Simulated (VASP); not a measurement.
# TaNbMo2N2 (P4mm) in VASP: notebook, part 2 of 2

VASP 6.6.1.

## Step 3: Relaxation of cell and atoms, PBE

This run uses another cell than the first one, of 12.09 Å³/atom, 0.967 times its volume.

INCAR reads:

```
SYSTEM = TaNbMo2N2
PREC = Accurate
ENCUT = 600
EDIFF = 1E-6
ISMEAR = -1
SIGMA = 0.05
LREAL = .False.
LASPH = .True.
NELM = 80
ALGO = Normal
ISIF = 3
LWAVE = .False.
LCHARG = .False.
GGA = PE
IBRION = 2
NSW = 70
EDIFFG = -0.02
```

KPOINTS reads:

```
Automatic mesh
0
Gamma
  7 7 3
  0 0 0
```

POSCAR reads:

```
TaNbMo2N2
1.0
    3.0599400000      0.0000000000      0.0000000000
    0.0000000000      3.0599400000      0.0000000000
    0.0000000000      0.0000000000      7.7466835400
Ta Mo Nb N
1 2 1 2
Direct
    0.0000000000      0.5000000000      0.3350000000
    0.5000000000      0.0000000000      0.1000000000
    0.0000000000      0.5000000000      0.9000000000
    0.5000000000      0.0000000000      0.6650000000
    0.5000000000      0.0000000000      0.3830000000
    0.0000000000      0.5000000000      0.6170000000
```

Potentials or basis: VASP PAW PBE potentials, release 64 (Ta_pv, Mo_sv, Nb_sv, N).

Started as:

```
$ cat potpaw_PBE.64/Ta_pv/POTCAR potpaw_PBE.64/Mo_sv/POTCAR potpaw_PBE.64/Nb_sv/POTCAR potpaw_PBE.64/N/POTCAR > POTCAR
$ mpirun -np 1 vasp_std > vasp.out
```

OUTCAR:

```text
SYSTEM = TaNbMo2N2
   PREC = Accurate
   ENCUT = 600
   EDIFF = 1E-6
   ISMEAR = -1
   LREAL = .False.
   LASPH = .True.
   NELM = 80
   ISIF = 3
   GGA = PE
   IBRION = 2
   NSW = 70
   EDIFFG = -0.02

 ion  position               nearest neighbor table
   1  0.000  0.500  0.335-   6 2.18   5 2.20   5 2.20   5 2.20   5 2.20   2 2.83   2 2.83   2 2.83
                             2 2.83   3 3.37
   2  0.500  0.000  0.100-   5 2.19   3 2.66   3 2.66   3 2.66   3 2.66   1 2.83   1 2.83   1 2.83
                             1 2.83
   3  0.000  0.500  0.900-   6 2.19   2 2.66   2 2.66   2 2.66   2 2.66   4 2.83   4 2.83   4 2.83
                             4 2.83   1 3.37
   4  0.500  0.000  0.665-   5 2.18   6 2.20   6 2.20   6 2.20   6 2.20   3 2.83   3 2.83   3 2.83
                             3 2.83
   5  0.500  0.000  0.383-   4 2.18   2 2.19   1 2.20   1 2.20   1 2.20   1 2.20
   6  0.000  0.500  0.617-   1 2.18   3 2.19   4 2.20   4 2.20   4 2.20   4 2.20

  LATTYP: Found a simple tetragonal cell.
 ALAT       =     3.0599400000
 C/A-ratio  =     2.5316455682

  Lattice vectors:
[... 306 lines left out ...]

 number of electron      61.9999998 magnetization

------------------------ aborting loop because EDIFF is reached ----------------------------------------
[... 75 lines left out ...]
--------------------------------------- Ionic step       12  -------------------------------------------

 number of electron      61.9999998 magnetization

 Free energy of the ion-electron system (eV)
  ---------------------------------------------------
  ext. energy  EPLUGINS =         0.00000000
  ---------------------------------------------------
  free energy    TOTEN  =       -65.25829691 eV

  energy without entropy =      -65.24968154  energy(sigma->0) =      -65.25398922

 E-fermi :  11.4374     XC(G=0): -13.2882

 val. band max:       11.4092366017   @ k =   0.2857   0.0000   0.0000
 cond. band min:      11.5084640638   @ k =   0.2857   0.1429   0.0000
 fundamental gap:      0.0992274621
 Fermi energy:        11.4373768400

 k-point     1 :       0.0000    0.0000    0.0000
  band No.  band energies     occupation
      1     -49.5003      2.00000
      2     -49.2047      2.00000
      3     -44.5359      2.00000
      4     -24.1504      2.00000
      5     -24.0483      2.00000
      6     -24.0483      2.00000
[... 822 lines left out ...]
  FREE ENERGIE OF THE ION-ELECTRON SYSTEM (eV)
  ---------------------------------------------------
  free  energy   TOTEN  =       -65.2582969057 eV

  energy  without entropy=      -65.2496815393  energy(sigma->0) =      -65.25398922

 reached required accuracy - stopping structural energy minimisation
```

OSZICAR:

```text
N       E                     dE             d eps       ncg     rms          rms(c)
DAV:   1     0.806625663666E+03    0.80663E+03   -0.39443E+04  1480   0.199E+03
DAV:   2    -0.109328152308E+02   -0.81756E+03   -0.79544E+03  1639   0.646E+02
[... 124 lines left out ...]
  11 F= -.65258280E+02 E0= -.65253985E+02  d E =-.412170E-04
       N       E                     dE             d eps       ncg     rms          rms(c)
DAV:   1    -0.652583018716E+02   -0.21458E-04   -0.83335E-03  1480   0.703E-01    0.667E-02
DAV:   2    -0.652583017479E+02    0.12369E-06   -0.52068E-04  1501   0.178E-01    0.209E-02
DAV:   3    -0.652582996637E+02    0.20842E-05   -0.59280E-05  2080   0.568E-02    0.133E-02
DAV:   4    -0.652582965116E+02    0.31521E-05   -0.18686E-05  1927   0.277E-02    0.790E-03
DAV:   5    -0.652582969057E+02   -0.39406E-06   -0.31696E-06  1783   0.147E-02
  12 F= -.65258297E+02 E0= -.65253989E+02  d E =-.584318E-04
```

It took 9.3 min on 1 thread of Intel Xeon Platinum 8259CL at 2.50GHz (Skylake/Cascade Lake), shared host; peak memory 0.24 GiB.

Results:

```
Free energy                            : -65.2583 eV
Relaxed volume                         : 12.51 Å³/atom
Relaxed cell                           : a = 3.096 Å, b = 3.096 Å, c = 7.831 Å, α = 90.00°, β = 90.00°, γ = 90.00°
Space group after relaxing (to 0.05 Å) : P4mm (No. 99)
Energy gained by relaxing              : 28.2 meV/atom
Ionic steps                            : 12
Pressure after relaxing                : 0.0 GPa
Largest force after relaxing           : 0.010 eV/Å
Band gap on the k mesh                 : none (metal or under the smearing width)
```

Forces on the atoms (eV/Å):
```
Ta   0.000  0.000  0.000
Mo   0.000  0.000 -0.004
Mo   0.000  0.000 -0.003
Nb   0.000  0.000  0.003
N    0.000  0.000  0.010
N    0.000  0.000 -0.006
```

Step by step:
| step | energy change (eV) | largest force (eV/Å) | pressure (GPa) | volume (Å³) |
| --- | --- | --- | --- | --- |
| 1 | 0.0000 | 1.1330 | 10.52 | 72.53 |
| 2 | 0.2509 | 0.4927 | -19.89 | 81.19 |
| 3 | -0.1200 | 0.8261 | -2.21 | 75.53 |
| 4 | -0.1201 | 0.8336 | -1.88 | 75.44 |
| 5 | -0.1661 | 0.2010 | 0.02 | 75.02 |
| 6 | -0.1679 | 0.1415 | 0.52 | 74.93 |
| 7 | -0.1684 | 0.0671 | -0.85 | 75.29 |
| 8 | -0.1688 | 0.0850 | -0.29 | 75.14 |
| 9 | -0.1692 | 0.0378 | 0.17 | 75.03 |
| 10 | -0.1692 | 0.0319 | 0.11 | 75.04 |
| 11 | -0.1692 | 0.0234 | -0.08 | 75.09 |
| 12 | -0.1692 | 0.0102 | -0.03 | 75.08 |

Final structure:
```yaml
crystal:
  lattice:
    - [3.09630, 0.00000, 0.00000]
    - [0.00000, 3.09630, 0.00000]
    - [0.00000, 0.00000, 7.83094]
  atoms:
    - { symbol: Ta, position: [0.00000, 0.50000, 0.33634] }
    - { symbol: Mo, position: [0.50000, 0.00000, 0.09627] }
    - { symbol: Mo, position: [0.00000, 0.50000, 0.90236] }
    - { symbol: Nb, position: [0.50000, 0.00000, 0.66456] }
    - { symbol: N, position: [0.50000, 0.00000, 0.37387] }
    - { symbol: N, position: [0.00000, 0.50000, 0.62660] }
```

Spin-orbit coupling is left out, which matters for the levels of Ta.
